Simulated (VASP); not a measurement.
# SrHI (P4/nmm) in VASP: notebook

The runs below take SrHI through band structure, with HSE06, HSE03, PBE0.

Program: VASP 6.6.1. These are calculated values, not measurements. Logs are shortened: lines on timing, memory, paths and dates and some standing lists are left out, and cuts for length are marked.

## 1. The crystal as given

It takes space group P4/nmm (No. 129, tetragonal). The conventional cell has a = 4.371 Å, b = 4.371 Å, c = 8.450 Å, α = 90.00°, β = 90.00°, γ = 90.00°. I (site symmetry 4mm) has 4 Sr at 3.20 Å and 4 H at 3.35 Å as nearest neighbours. Sr (site symmetry 4mm) has 4 H at 2.76 Å as nearest neighbours. H (site symmetry -4m2) is surrounded by 4 Sr at 2.76 Å and 4 H at 3.09 Å.

## 2. Band structure, HSE06

POSCAR

```
SrHI
1.0
    4.3710000000      0.0000000000      0.0000000000
    0.0000000000      4.3710000000      0.0000000000
    0.0000000000      0.0000000000      8.4500000000
I Sr H
2 2 2
Direct
    0.5000000000      0.0000000000      0.3000000000
    0.0000000000      0.5000000000      0.7000000000
    0.5000000000      0.0000000000      0.8000000000
    0.0000000000      0.5000000000      0.2000000000
    0.5000000000      0.5000000000      0.0000000000
    0.0000000000      0.0000000000      0.0000000000
```

INCAR.step1

```
SYSTEM = SrHI
  PREC = Accurate
  ENCUT = 520
  EDIFF = 1E-5
  ISMEAR = 0
  SIGMA = 0.02
  LREAL = .FALSE.
  LASPH = .TRUE.
  NELM = 80
  ALGO = Normal
  ISIF = 2
  LWAVE = .TRUE.
  LCHARG = .FALSE.
  NBANDS = 27
  GGA = PE
  KPAR = 4
```

INCAR.step2

```
SYSTEM = SrHI
  PREC = Accurate
  ENCUT = 520
  EDIFF = 1E-6
  ISMEAR = 0
  SIGMA = 0.02
  LREAL = .FALSE.
  LASPH = .TRUE.
  NELM = 80
  ALGO = Normal
  ISIF = 2
  LWAVE = .FALSE.
  LCHARG = .FALSE.
  GGA = PE
  LHFCALC = .TRUE.
  HFSCREEN = 0.2
  PRECFOCK = Fast
  NBANDS = 27
  ISTART = 1
  KPAR = 4
```

KPOINTS

```
Automatic mesh
0
G
  4 4 2
  0 0 0
```

KPOINTS_OPT

```
path GXMGZRAZ,XR,MA
10
line-mode
reciprocal
 0.0000000000  0.0000000000  0.0000000000  G
 0.0000000000  0.5000000000  0.0000000000  X

 0.0000000000  0.5000000000  0.0000000000  X
 0.5000000000  0.5000000000  0.0000000000  M

 0.5000000000  0.5000000000  0.0000000000  M
 0.0000000000  0.0000000000  0.0000000000  G

 0.0000000000  0.0000000000  0.0000000000  G
 0.0000000000  0.0000000000  0.5000000000  Z

 0.0000000000  0.0000000000  0.5000000000  Z
 0.0000000000  0.5000000000  0.5000000000  R

 0.0000000000  0.5000000000  0.5000000000  R
 0.5000000000  0.5000000000  0.5000000000  A

 0.5000000000  0.5000000000  0.5000000000  A
 0.0000000000  0.0000000000  0.5000000000  Z

 0.0000000000  0.5000000000  0.0000000000  X
 0.0000000000  0.5000000000  0.5000000000  R

 0.5000000000  0.5000000000  0.0000000000  M
 0.5000000000  0.5000000000  0.5000000000  A
```

Potentials or basis: VASP PAW PBE potentials, release 64 (I, Sr_sv, H).

Command:

```console
> cat potpaw_PBE.64/I/POTCAR potpaw_PBE.64/Sr_sv/POTCAR potpaw_PBE.64/H/POTCAR > POTCAR
> cp INCAR.step1 INCAR
> mpirun -np 4 vasp_std > vasp.out
> cp INCAR.step2 INCAR
> mpirun -np 4 vasp_std > vasp.out
```

OUTCAR:

```text
SYSTEM = SrHI
   PREC = Accurate
   ENCUT = 520
   EDIFF = 1E-6
   ISMEAR = 0
   LREAL = .FALSE.
   LASPH = .TRUE.
   NELM = 80
   ISIF = 2
   GGA = PE
   LHFCALC = .TRUE.
   HFSCREEN = 0.2
   PRECFOCK = Fast
   ISTART = 1

 ion  position               nearest neighbor table
   1  0.500  0.000  0.300-   4 3.20   4 3.20   4 3.20   4 3.20   3 4.22   3 4.22
   2  0.000  0.500  0.700-   3 3.20   3 3.20   3 3.20   3 3.20   4 4.22   4 4.22
   3  0.500  0.000  0.800-   5 2.76   6 2.76   5 2.76   6 2.76   2 3.20   2 3.20   2 3.20   2 3.20
                             1 4.22   1 4.22   4 4.58   4 4.58   4 4.58   4 4.58
   4  0.000  0.500  0.200-   5 2.76   6 2.76   6 2.76   5 2.76   1 3.20   1 3.20   1 3.20   1 3.20
                             2 4.22   2 4.22   3 4.58   3 4.58   3 4.58   3 4.58
   5  0.500  0.500  0.000-   3 2.76   4 2.76   3 2.76   4 2.76
   6  0.000  0.000  0.000-   3 2.76   4 2.76   4 2.76   3 2.76

  LATTYP: Found a simple tetragonal cell.
 ALAT       =     4.3710000000
 C/A-ratio  =     1.9331960650

  Lattice vectors:

 A1 = (   4.3710000000,   0.0000000000,   0.0000000000)
 A2 = (   0.0000000000,   4.3710000000,   0.0000000000)
 A3 = (   0.0000000000,   0.0000000000,   8.4500000000)

Analysis of symmetry for initial positions (statically):
=====================================================================
 Subroutine PRICEL returns:
 Original cell was already a primitive cell.

 Routine SETGRP: Setting up the symmetry group for a
 simple tetragonal supercell.

 Subroutine GETGRP returns: Found 16 space group operations
 (whereof  8 operations were pure point group operations)
 out of a pool of 16 trial point group operations.

The static configuration has the point symmetry D_2d.
 The point group associated with its full space group is D_4h.

Analysis of symmetry for dynamics (positions and initial velocities):
=====================================================================
 Subroutine PRICEL returns:
 Original cell was already a primitive cell.

 Routine SETGRP: Setting up the symmetry group for a
 simple tetragonal supercell.

 Subroutine GETGRP returns: Found 16 space group operations
 (whereof  8 operations were pure point group operations)
 out of a pool of 16 trial point group operations.

The dynamic configuration has the point symmetry D_2d.
 The point group associated with its full space group is D_4h.

 Subroutine INISYM returns: Found 16 space group operations
[... 103 lines left out ...]
   NELECT =      36.0000    total number of electrons
   NUPDOWN=      -1.0000    fix difference up-down
   EMIN   =  10.00;   EMAX   =-10.00  energy-range for DOS
   EFERMI =   0.00;   METHOD = LEGACY
   ISMEAR =     0;   SIGMA  =   0.02  broadening in eV -4-tet -1-fermi 0-gaus
   EFERMI_NEDOS =   21; number of points for ismear=-14 and -15
   IALGO  =     38    algorithm
   IMIX   =      1    mixing-type and parameters
     AMIX     =   0.40;   BMIX     =  1.00
     AMIX_MAG =   1.60;   BMIX_MAG =  1.00
  volume/ion in A,a.u.               =      26.91       181.58
  Fermi-wavevector in a.u.,A,eV,Ry     =   0.992742  1.876010 13.409030  0.985536
  Thomas-Fermi vector in A             =   2.124575
   LORBIT       =      0    0 simple, 1 ext, 2 COOP (PROOUT), +10 PAW based schemes
   GGA     = PE    functional components
   LHFCALC =     T    Hartree Fock is set to
   PRECFOCK=fast      Normal, Fast or Accurate (Low or Medium for compatibility)
   ENCUT4O =  -1.0   cutoff for four orbital integrals eV
   NKREDX  =     1    reduce k-point grid by
   NKREDY  =     1    reduce k-point grid by
   NKREDZ  =     1    reduce k-point grid by
   AEXX    =    0.2500 exact exchange contribution
   HFSCREEN=    0.2000 screening length (either q_TF or 0.3 A-1)
   HFSCREENC=   0.2000 screening length for correlation (either q_TF or 0.3 A-1)
   ENCUTFOCK=  -1.0 apply spherical cutoff to Coloumb kernel
   IVDW    =     0    specifies the selected vdW correction
   LEPSILON=     F    determine dielectric tensor
   LRPA    =     F    only Hartree local field effects (RPA)
 non-spin polarized calculation
 Gauss-broadening in eV      SIGMA  =   0.02
  energy-cutoff  :      520.00
  volume of cell :      161.44
 maximum number of plane-waves:      4384
 NGX is ok and might be reduce to    36
  NGX = 18; NGY = 18; NGZ = 36

 number of electron      35.9999998 magnetization

 Free energy of the ion-electron system (eV)
  ---------------------------------------------------
  ext. energy  EPLUGINS =         0.00000000
  ---------------------------------------------------
  free energy    TOTEN  =       -21.80419047 eV

  energy without entropy =      -21.80419047  energy(sigma->0) =      -21.80419047

 E-fermi :   1.7810     XC(G=0):  -7.0251

 val. band max:        1.6877626165   @ k =   0.0000   0.0000   0.5000
 cond. band min:       4.8167969399   @ k =   0.0000   0.0000   0.5000
 fundamental gap:      3.1290343234
 Fermi energy:         1.7809692474

 k-point     1 :       0.0000    0.0000    0.0000
  band No.  band energies     occupation
      1     -35.1790      2.00000
      2     -35.1745      2.00000
      3     -15.9655      2.00000
      4     -15.9155      2.00000
      5     -15.9155      2.00000
      6     -15.8991      2.00000
[... 349 lines left out ...]
     26       8.9138      0.00000
     27       9.8987      0.00000

------------------------ aborting loop because EDIFF is reached ----------------------------------------

  FORCE on cell =-STRESS in cart. coord.  units (eV):
  Direction    XX          YY          ZZ          XY          YZ          ZX
  --------------------------------------------------------------------------------------
  -------------------------------------------------------------------------------------
  Total        2.4828657      2.4828657     -2.0011465      0.0000000      0.0000000      0.0000000
  in kB       24.6402712     24.6402712    -19.8596300      0.0000000      0.0000000      0.0000000
  external PRESSURE =       9.8069708 kB  Pullay stress =       0.0000000 kB

 VOLUME and BASIS-vectors are now :
 -----------------------------------------------------------------------------
  energy-cutoff  :      520.00
  volume of cell :      161.44
      direct lattice vectors                 reciprocal lattice vectors
     4.371000000  0.000000000  0.000000000     0.228780599  0.000000000  0.000000000
     0.000000000  4.371000000  0.000000000     0.000000000  0.228780599  0.000000000
     0.000000000  0.000000000  8.450000000     0.000000000  0.000000000  0.118343195

 POSITION                                       TOTAL-FORCE (eV/Angst)
 -----------------------------------------------------------------------------------
      2.18550      0.00000      2.53500         0.000000     -0.000000      1.130558
      0.00000      2.18550      5.91500        -0.000000     -0.000000     -1.130558
      2.18550      0.00000      6.76000         0.000000     -0.000000      1.844192
      0.00000      2.18550      1.69000         0.000000     -0.000000     -1.844192
      2.18550      2.18550      0.00000         0.000000      0.000000      0.000000
      0.00000      0.00000      0.00000        -0.000000     -0.000000      0.000000
 -----------------------------------------------------------------------------------
    total drift:                                0.000000      0.000000      0.000033

  FREE ENERGIE OF THE ION-ELECTRON SYSTEM (eV)
  ---------------------------------------------------
  free  energy   TOTEN  =       -21.8041904728 eV

  energy  without entropy=      -21.8041904728  energy(sigma->0) =      -21.80419047
```

OUTCAR.step1:

```text
SYSTEM = SrHI
   PREC = Accurate
   ENCUT = 520
   EDIFF = 1E-5
   ISMEAR = 0
   LREAL = .FALSE.
   LASPH = .TRUE.
   NELM = 80
[... 587 lines left out ...]
      0.00000      2.18550      1.69000        -0.000000      0.000000     -1.765887
      2.18550      2.18550      0.00000        -0.000000     -0.000000      0.000000
      0.00000      0.00000      0.00000         0.000000      0.000000      0.000000
 -----------------------------------------------------------------------------------
    total drift:                                0.000000      0.000000      0.000000

  FREE ENERGIE OF THE ION-ELECTRON SYSTEM (eV)
  ---------------------------------------------------
  free  energy   TOTEN  =       -19.0288941268 eV

  energy  without entropy=      -19.0288941268  energy(sigma->0) =      -19.02889413
```

It took 22 min on 4 MPI ranks of Intel Xeon 6975P-C (Granite Rapids), shared host; peak memory 0.49 GiB.

What came out:

* Free energy: -21.8042 eV
* Pressure: 1.0 GPa
* Largest force: 1.844 eV/Å
* Band gap on the k mesh: 3.13 eV, direct
* Band gap along the path: 3.13 eV, direct

Forces in eV/Å, atoms in the order of the input:
```
I    0.000  0.000  1.131
I    0.000  0.000 -1.131
Sr   0.000  0.000  1.844
Sr   0.000  0.000 -1.844
H    0.000  0.000  0.000
H    0.000  0.000  0.000
```

Stress tensor (GPa, compression positive):
```
 2.46  0.00  0.00
 0.00  2.46  0.00
 0.00  0.00 -1.99
```

Levels at the corners of the path, in eV from the valence-band top:
| point | band 16 | band 17 | band 18 | band 19 | band 20 | band 21 |
| --- | --- | --- | --- | --- | --- | --- |
| Γ | -1.86 | -1.06 | -0.12 | 3.37 | 4.80 | 4.87 |
| X | -2.43 | -0.10 | -0.10 | 4.59 | 4.59 | 5.41 |
| X | -2.43 | -0.10 | -0.10 | 4.59 | 4.59 | 5.41 |
| M | -2.24 | -0.91 | -0.91 | 4.34 | 4.34 | 6.68 |
| M | -2.24 | -0.91 | -0.91 | 4.34 | 4.34 | 6.68 |
| Γ | -1.86 | -1.06 | -0.12 | 3.37 | 4.80 | 4.87 |
| Γ | -1.86 | -1.06 | -0.12 | 3.37 | 4.80 | 4.87 |
| Z | -1.85 | -0.10 | 0.00 | 3.13 | 4.42 | 5.29 |
| Z | -1.85 | -0.10 | 0.00 | 3.13 | 4.42 | 5.29 |
| R | -2.38 | -0.43 | -0.43 | 5.17 | 5.17 | 5.77 |
| R | -2.38 | -0.43 | -0.43 | 5.17 | 5.17 | 5.77 |
| A | -2.30 | -0.80 | -0.80 | 5.25 | 5.25 | 5.60 |
| A | -2.30 | -0.80 | -0.80 | 5.25 | 5.25 | 5.60 |
| Z | -1.85 | -0.10 | 0.00 | 3.13 | 4.42 | 5.29 |
| X | -2.43 | -0.10 | -0.10 | 4.59 | 4.59 | 5.41 |
| R | -2.38 | -0.43 | -0.43 | 5.17 | 5.17 | 5.77 |
| M | -2.24 | -0.91 | -0.91 | 4.34 | 4.34 | 6.68 |
| A | -2.30 | -0.80 | -0.80 | 5.25 | 5.25 | 5.60 |

Caveat: the PAW data sets were made with another functional, which shifts forces and pressure a little; spin-orbit coupling is left out, which moves the levels of the heavy elements.

## 3. Band structure, HSE03

POSCAR is that of step 2.

INCAR.step1 is that of step 2.

Edit INCAR.step2 of step 2 so:

```diff
@@ -15,3 +15,3 @@
   LHFCALC = .TRUE.
-  HFSCREEN = 0.2
+  HFSCREEN = 0.3
   PRECFOCK = Fast
```

KPOINTS is that of step 2.

KPOINTS_OPT is that of step 2.

Potentials or basis: VASP PAW PBE potentials, release 64 (I, Sr_sv, H).

Command:

```console
> cat potpaw_PBE.64/I/POTCAR potpaw_PBE.64/Sr_sv/POTCAR potpaw_PBE.64/H/POTCAR > POTCAR
> cp INCAR.step1 INCAR
> mpirun -np 4 vasp_std > vasp.out
> cp INCAR.step2 INCAR
> mpirun -np 4 vasp_std > vasp.out
```

Run time: 21 min. Hardware: 4 MPI ranks of Intel Xeon 6975P-C (Granite Rapids), shared host; peak memory 0.49 GiB.

Results (log left out):

| Quantity | Value |
| --- | --- |
| Free energy | -21.3397 eV |
| Pressure | 1.0 GPa |
| Largest force | 1.836 eV/Å |
| Band gap on the k mesh | 2.90 eV, direct |
| Band gap along the path | 2.90 eV, direct |

Forces in eV/Å, atoms in the order of the input:
```
I    0.000  0.000  1.126
I    0.000  0.000 -1.126
Sr   0.000  0.000  1.836
Sr   0.000  0.000 -1.836
H    0.000  0.000  0.000
H    0.000  0.000  0.000
```

Stress tensor (GPa, compression positive):
```
 2.49  0.00  0.00
 0.00  2.49  0.00
 0.00  0.00 -1.96
```

Levels at the corners of the path, in eV from the valence-band top:
```
point  band 16  band 17  band 18  band 19  band 20  band 21
    Γ    -1.85    -1.04    -0.13     3.13     4.56     4.63
    X    -2.41    -0.10    -0.10     4.35     4.35     5.16
    X    -2.41    -0.10    -0.10     4.35     4.35     5.16
    M    -2.22    -0.89    -0.89     4.10     4.10     6.42
    M    -2.22    -0.89    -0.89     4.10     4.10     6.42
    Γ    -1.85    -1.04    -0.13     3.13     4.56     4.63
    Γ    -1.85    -1.04    -0.13     3.13     4.56     4.63
    Z    -1.84    -0.11     0.00     2.90     4.19     5.04
    Z    -1.84    -0.11     0.00     2.90     4.19     5.04
    R    -2.36    -0.42    -0.42     4.92     4.92     5.51
    R    -2.36    -0.42    -0.42     4.92     4.92     5.51
    A    -2.28    -0.78    -0.78     5.00     5.00     5.36
    A    -2.28    -0.78    -0.78     5.00     5.00     5.36
    Z    -1.84    -0.11     0.00     2.90     4.19     5.04
    X    -2.41    -0.10    -0.10     4.35     4.35     5.16
    R    -2.36    -0.42    -0.42     4.92     4.92     5.51
    M    -2.22    -0.89    -0.89     4.10     4.10     6.42
    A    -2.28    -0.78    -0.78     5.00     5.00     5.36
```

Caveat: the PAW data sets were made with another functional, which shifts forces and pressure a little; spin-orbit coupling is left out, which moves the levels of the heavy elements.

(Continued in part 2 of 2.)
